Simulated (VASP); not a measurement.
# Ba3CaO4 (Pm-3m) in VASP: single point with r2SCAN

Aim: the single point of Ba3CaO4 with r2SCAN.

Program: VASP 6.6.1. These are calculated values, not measurements. Logs are shortened: lines on timing, memory, paths and dates and some standing lists are left out, and cuts for length are marked.

## Step 1: The cell of the first run

Symmetry: Pm-3m, No. 221, cubic system. Conventional cell: a = 5.479 Å, b = 5.479 Å, c = 5.479 Å, α = 90.00°, β = 90.00°, γ = 90.00°. Within 3.6 Å of Ba (site symmetry 4/mmm) lie 6 O at 2.74 Å. Ca (site symmetry m-3m) has 6 O at 2.74 Å within 3.6 Å. O (site symmetry m-3m) has 6 Ba at 2.74 Å within 3.6 Å. O (site symmetry 4/mmm) has 4 Ba at 2.74 Å and 2 Ca at 2.74 Å within 3.6 Å.

## Step 2: Single point, r2SCAN

POSCAR

```
Ba3CaO4
1.0
    5.4787720000      0.0000000000      0.0000000000
    0.0000000000      5.4787720000      0.0000000000
    0.0000000000      0.0000000000      5.4787720000
Ba Ca O
3 1 4
Direct
    0.0000000000      0.0000000000      0.5000000000
    0.0000000000      0.5000000000      0.0000000000
    0.5000000000      0.0000000000      0.0000000000
    0.5000000000      0.5000000000      0.5000000000
    0.0000000000      0.0000000000      0.0000000000
    0.5000000000      0.5000000000      0.0000000000
    0.5000000000      0.0000000000      0.5000000000
    0.0000000000      0.5000000000      0.5000000000
```

INCAR.step1

```
  ALGO = Normal
  EDIFF = 1E-4
  ENCUT = 520
  GGA = PE
  ISMEAR = 0
  LASPH = T
  LCHARG = F
  LREAL = F
  LWAVE = T
  NBANDS = 42
  NELM = 100
  PREC = Accurate
  SIGMA = 0.01
```

INCAR.step2

```
  ALGO = Normal
  EDIFF = 1E-7
  ENCUT = 520
  ISIF = 2
  ISMEAR = 0
  ISTART = 1
  LASPH = T
  LCHARG = T
  LELF = T
  LMIXTAU = T
  LREAL = F
  LVHAR = T
  LWAVE = F
  METAGGA = R2SCAN
  NBANDS = 42
  NELM = 100
  PREC = Accurate
  SIGMA = 0.01
```

KPOINTS

```
k-points
0
Gamma
  3 3 3
```

Potentials or basis: VASP PAW PBE potentials, release 64 (Ba_sv, Ca_sv, O).

Command:

```
> cat potpaw_PBE.64/Ba_sv/POTCAR potpaw_PBE.64/Ca_sv/POTCAR potpaw_PBE.64/O/POTCAR > POTCAR
> cp INCAR.step1 INCAR
> mpirun -np 1 vasp_std > vasp.out
> cp INCAR.step2 INCAR
> mpirun -np 1 vasp_std > vasp.out
```

OUTCAR:

```text
EDIFF = 1E-7
   ENCUT = 520
   ISIF = 2
   ISMEAR = 0
   ISTART = 1
   LASPH = T
   LREAL = F
   METAGGA = R2SCAN
   NELM = 100
   PREC = Accurate

 ion  position               nearest neighbor table
   1  0.000  0.000  0.500-   5 2.74   7 2.74   8 2.74   5 2.74   8 2.74   7 2.74   2 3.87   3 3.87
                             2 3.87   2 3.87   4 3.87   3 3.87   2 3.87   3 3.87   4 3.87   4 3.87
   2  0.000  0.500  0.000-   5 2.74   6 2.74   8 2.74   8 2.74   5 2.74   6 2.74   1 3.87   4 3.87
                             1 3.87   1 3.87   3 3.87   3 3.87   1 3.87   3 3.87   4 3.87   4 3.87
   3  0.500  0.000  0.000-   5 2.74   6 2.74   7 2.74   7 2.74   6 2.74   5 2.74   1 3.87   4 3.87
                             1 3.87   2 3.87   4 3.87   2 3.87   4 3.87   1 3.87   2 3.87   4 3.87
   4  0.500  0.500  0.500-   1 3.87   2 3.87   3 3.87   2 3.87   3 3.87   1 3.87   3 3.87   3 3.87
                             1 3.87   2 3.87   2 3.87   1 3.87
   5  0.000  0.000  0.000-   1 2.74   2 2.74   3 2.74   1 2.74   2 2.74   3 2.74
   6  0.500  0.500  0.000-   2 2.74   3 2.74   3 2.74   2 2.74
   7  0.500  0.000  0.500-   1 2.74   3 2.74   3 2.74   1 2.74
   8  0.000  0.500  0.500-   1 2.74   2 2.74   2 2.74   1 2.74

  LATTYP: Found a simple cubic cell.
 ALAT       =     5.4787720000

  Lattice vectors:

 A1 = (   5.4787720000,   0.0000000000,   0.0000000000)
 A2 = (   0.0000000000,   5.4787720000,   0.0000000000)
 A3 = (   0.0000000000,   0.0000000000,   5.4787720000)

Analysis of symmetry for initial positions (statically):
=====================================================================
 Subroutine PRICEL returns:
 Original cell was already a primitive cell.

 Routine SETGRP: Setting up the symmetry group for a
 simple cubic supercell.

 Subroutine GETGRP returns: Found 48 space group operations
 (whereof 48 operations were pure point group operations)
 out of a pool of 48 trial point group operations.

The static configuration has the point symmetry O_h .

Analysis of symmetry for dynamics (positions and initial velocities):
=====================================================================
 Subroutine PRICEL returns:
 Original cell was already a primitive cell.

 Routine SETGRP: Setting up the symmetry group for a
 simple cubic supercell.

 Subroutine GETGRP returns: Found 48 space group operations
 (whereof 48 operations were pure point group operations)
 out of a pool of 48 trial point group operations.

The dynamic configuration has the point symmetry O_h .

 Subroutine INISYM returns: Found 48 space group operations
 (whereof 48 operations are pure point group operations),
 and found     1 'primitive' translations

----------------------------------------------------------------------------------------

                                     Primitive cell

  volume of cell :     164.4560

  direct lattice vectors                    reciprocal lattice vectors
     5.478772000  0.000000000  0.000000000     0.182522653  0.000000000  0.000000000
     0.000000000  5.478772000  0.000000000     0.000000000  0.182522653  0.000000000
     0.000000000  0.000000000  5.478772000     0.000000000  0.000000000  0.182522653

  length of vectors
     5.478772000  5.478772000  5.478772000     0.182522653  0.182522653  0.182522653

  position of ions in fractional coordinates (direct lattice)
     0.000000000  0.000000000  0.500000000
     0.000000000  0.500000000  0.000000000
     0.500000000  0.000000000  0.000000000
     0.500000000  0.500000000  0.500000000
     0.000000000  0.000000000  0.000000000
     0.500000000  0.500000000  0.000000000
     0.500000000  0.000000000  0.500000000
     0.000000000  0.500000000  0.500000000

  ion indices of the primitive-cell ions
   primitive index   ion index
                 1           1
                 2           2
                 3           3
                 4           4
                 5           5
                 6           6
                 7           7
                 8           8

----------------------------------------------------------------------------------------

 KPOINTS: k-points

Automatic generation of k-mesh.
 Grid dimensions read from file:
 generate k-points for:    3    3    3

 Generating k-lattice:

  Cartesian coordinates                     Fractional coordinates (reciprocal lattice)
     0.060840884  0.000000000  0.000000000     0.333333333  0.000000000  0.000000000
     0.000000000  0.060840884  0.000000000     0.000000000  0.333333333  0.000000000
     0.000000000  0.000000000  0.060840884     0.000000000  0.000000000  0.333333333

  Length of vectors
     0.060840884  0.060840884  0.060840884

  Shift w.r.t. Gamma in fractional coordinates (k-lattice)
     0.000000000  0.000000000  0.000000000

 Subroutine IBZKPT returns following result:
 ===========================================

 Found      4 irreducible k-points:

 Following reciprocal coordinates:
            Coordinates               Weight
  0.000000  0.000000  0.000000      1.000000
  0.333333  0.000000  0.000000      6.000000
  0.333333  0.333333  0.000000     12.000000
  0.333333  0.333333  0.333333      8.000000
   k-points           NKPTS =      4   k-points in BZ     NKDIM =      4   number of bands    NBANDS=     42
   number of dos      NEDOS =    301   number of ions     NIONS =      8
   total plane-waves  NPLWV =  74088
   dimension x,y,z NGX =    42 NGY =   42 NGZ =   42
   dimension x,y,z NGXF=    84 NGYF=   84 NGZF=   84
   ions per type =               3   1   4
   NGX,Y,Z   is equivalent  to a cutoff of  12.74, 12.74, 12.74 a.u.
   NGXF,Y,Z  is equivalent  to a cutoff of  25.49, 25.49, 25.49 a.u.
 SYSTEM =  unknown system
   PREC   = accura    normal or accurate (medium, high low for compatibility)
   ISTART =      1    job   : 0-new  1-cont  2-samecut
   ICHARG =      0    charge: 1-file 2-atom 10-const
   ISPIN  =      1    spin polarized calculation?
   LNONCOLLINEAR =      F non collinear calculations
   LSORBIT =      F    spin-orbit coupling
   LASPH  =      T    aspherical Exc in radial PAW
   ENCUT  =  520.0 eV  38.22 Ry    6.18 a.u.  10.19 10.19 10.19*2*pi/ulx,y,z
   NELM   =    100;   NELMIN=  2; NELMDL=  0     # of ELM steps
   EDIFF  = 0.1E-06   stopping-criterion for ELM
   LREAL  =      F    real-space projection
   EDIFFG = 0.1E-05   stopping-criterion for IOM
   NSW    =      0    number of steps for IOM
   IBRION =     -1    ionic relax: 0-MD 1-quasi-New 2-CG
   NFREE  =      0    steps in history (QN), initial steepest desc. (CG)
   ISIF   =      2    stress and relaxation
   ISYM   =      2    0-nonsym 1-usesym 2-fastsym
   POTIM  = 0.5000    time-step for ionic-motion
   TEBEG  =    0.0;   TEEND  =   0.0 temperature during run
   PSTRESS=    0.0 pullay stress
   NELECT =      64.0000    total number of electrons
   NUPDOWN=      -1.0000    fix difference up-down
   EMIN   =  10.00;   EMAX   =-10.00  energy-range for DOS
   EFERMI =   0.00;   METHOD = LEGACY
   ISMEAR =     0;   SIGMA  =   0.01  broadening in eV -4-tet -1-fermi 0-gaus
   EFERMI_NEDOS =   21; number of points for ismear=-14 and -15
   IALGO  =     38    algorithm
   IMIX   =      4    mixing-type and parameters
     AMIX     =   0.40;   BMIX     =  1.00
     AMIX_MAG =   1.60;   BMIX_MAG =  1.00
  volume/ion in A,a.u.               =      20.56       138.73
  Fermi-wavevector in a.u.,A,eV,Ry     =   1.195230  2.258658 19.436949  1.428575
  Thomas-Fermi vector in A             =   2.331201
   LORBIT       =      0    0 simple, 1 ext, 2 COOP (PROOUT), +10 PAW based schemes
   METAGGA = R2SCAN    functional components
   LHFCALC =     F    Hartree Fock is set to
   AEXX    =    0.0000 exact exchange contribution
   IVDW    =     0    specifies the selected vdW correction
   LEPSILON=     F    determine dielectric tensor
   LRPA    =     F    only Hartree local field effects (RPA)
 non-spin polarized calculation
 Gauss-broadening in eV      SIGMA  =   0.01
  energy-cutoff  :      520.00
  volume of cell :      164.46
 maximum number of plane-waves:      4438
 NGX is ok and might be reduce to    42
   NGX = 21   NGY = 21   NGZ = 21

 number of electron      64.0000014 magnetization

 Free energy of the ion-electron system (eV)
  ---------------------------------------------------
  ext. energy  EPLUGINS =         0.00000000
  ---------------------------------------------------
  free energy    TOTEN  =      -131.75837136 eV

  energy without entropy =     -131.75837136  energy(sigma->0) =     -131.75837136

 E-fermi :   1.7597     XC(G=0): -10.0432

 val. band max:        1.6582627156   @ k =   0.0000   0.0000   0.0000
 cond. band min:       4.1463470154   @ k =   0.0000   0.0000   0.0000
 fundamental gap:      2.4880842998
 Fermi energy:         1.7597449110

 k-point     1 :       0.0000    0.0000    0.0000
  band No.  band energies     occupation
      1     -40.2292      2.00000
      2     -24.8213      2.00000
      3     -24.5255      2.00000
      4     -24.5255      2.00000
      5     -20.3331      2.00000
      6     -20.3331      2.00000
[... 34 lines left out ...]
     41       7.3207      0.00000
     42       8.1219      0.00000

 k-point     2 :       0.3333    0.0000    0.0000
  band No.  band energies     occupation
      1     -40.2292      2.00000
      2     -24.7564      2.00000
      3     -24.5850      2.00000
      4     -24.5196      2.00000
      5     -20.3441      2.00000
      6     -20.3327      2.00000
[... 34 lines left out ...]
     41       7.4618      0.00000
     42       8.1684      0.00000

 k-point     3 :       0.3333    0.3333    0.0000
  band No.  band energies     occupation
      1     -40.2291      2.00000
      2     -24.7002      2.00000
      3     -24.5910      2.00000
      4     -24.5556      2.00000
      5     -20.3462      2.00000
      6     -20.3451      2.00000
[... 34 lines left out ...]
     41       7.7564      0.00000
     42       7.9302      0.00000

 k-point     4 :       0.3333    0.3333    0.3333
  band No.  band energies     occupation
      1     -40.2290      2.00000
      2     -24.6602      2.00000
      3     -24.5844      2.00000
      4     -24.5844      2.00000
      5     -20.3479      2.00000
      6     -20.3479      2.00000
[... 34 lines left out ...]
     41       8.0655      0.00000
     42       8.1374      0.00000

------------------------ aborting loop because EDIFF is reached ----------------------------------------

  FORCE on cell =-STRESS in cart. coord.  units (eV):
  Direction    XX          YY          ZZ          XY          YZ          ZX
  --------------------------------------------------------------------------------------
  -------------------------------------------------------------------------------------
  Total       -1.4087961     -1.4087961     -1.4087961      0.0000000      0.0000000      0.0000000
  in kB      -13.7248951    -13.7248951    -13.7248951      0.0000000      0.0000000      0.0000000
  external PRESSURE =     -13.7248951 kB  Pullay stress =       0.0000000 kB

 VOLUME and BASIS-vectors are now :
 -----------------------------------------------------------------------------
  energy-cutoff  :      520.00
  volume of cell :      164.46
      direct lattice vectors                 reciprocal lattice vectors
     5.478772000  0.000000000  0.000000000     0.182522653  0.000000000  0.000000000
     0.000000000  5.478772000  0.000000000     0.000000000  0.182522653  0.000000000
     0.000000000  0.000000000  5.478772000     0.000000000  0.000000000  0.182522653

 POSITION                                       TOTAL-FORCE (eV/Angst)
 -----------------------------------------------------------------------------------
      0.00000      0.00000      2.73939         0.000000      0.000000      0.000000
      0.00000      2.73939      0.00000         0.000000      0.000000      0.000000
      2.73939      0.00000      0.00000         0.000000      0.000000      0.000000
      2.73939      2.73939      2.73939         0.000000      0.000000      0.000000
      0.00000      0.00000      0.00000         0.000000      0.000000      0.000000
      2.73939      2.73939      0.00000         0.000000      0.000000      0.000000
      2.73939      0.00000      2.73939         0.000000      0.000000      0.000000
      0.00000      2.73939      2.73939         0.000000      0.000000      0.000000
 -----------------------------------------------------------------------------------
    total drift:                                0.000000      0.000000     -0.000000

  FREE ENERGIE OF THE ION-ELECTRON SYSTEM (eV)
  ---------------------------------------------------
  free  energy   TOTEN  =      -131.7583713617 eV

  energy  without entropy=     -131.7583713617  energy(sigma->0) =     -131.75837136
```

It took 2.5 min on 1 thread of AMD EPYC 7R43 (Zen 3), shared host; peak memory 0.26 GiB.

What came out:

| Quantity | Value |
| --- | --- |
| Free energy | -131.7584 eV |
| Pressure | -1.4 GPa |
| Band gap on the k mesh | 2.49 eV, direct |

Levels at points of the mesh, in eV from the valence-band top:
```csv
k point,band 29,band 30,band 31,band 32,band 33,band 34,band 35,band 36
"(0.00, 0.00, 0.00)",-0.26,0.00,0.00,0.00,2.49,2.49,2.49,3.31
```

Caveat: the PAW data sets were made with another functional, which shifts forces and pressure a little; spin-orbit coupling is left out, which moves the levels of the heavy elements. r2SCAN opens gaps a little over a GGA but as a rule still falls short of measured ones.
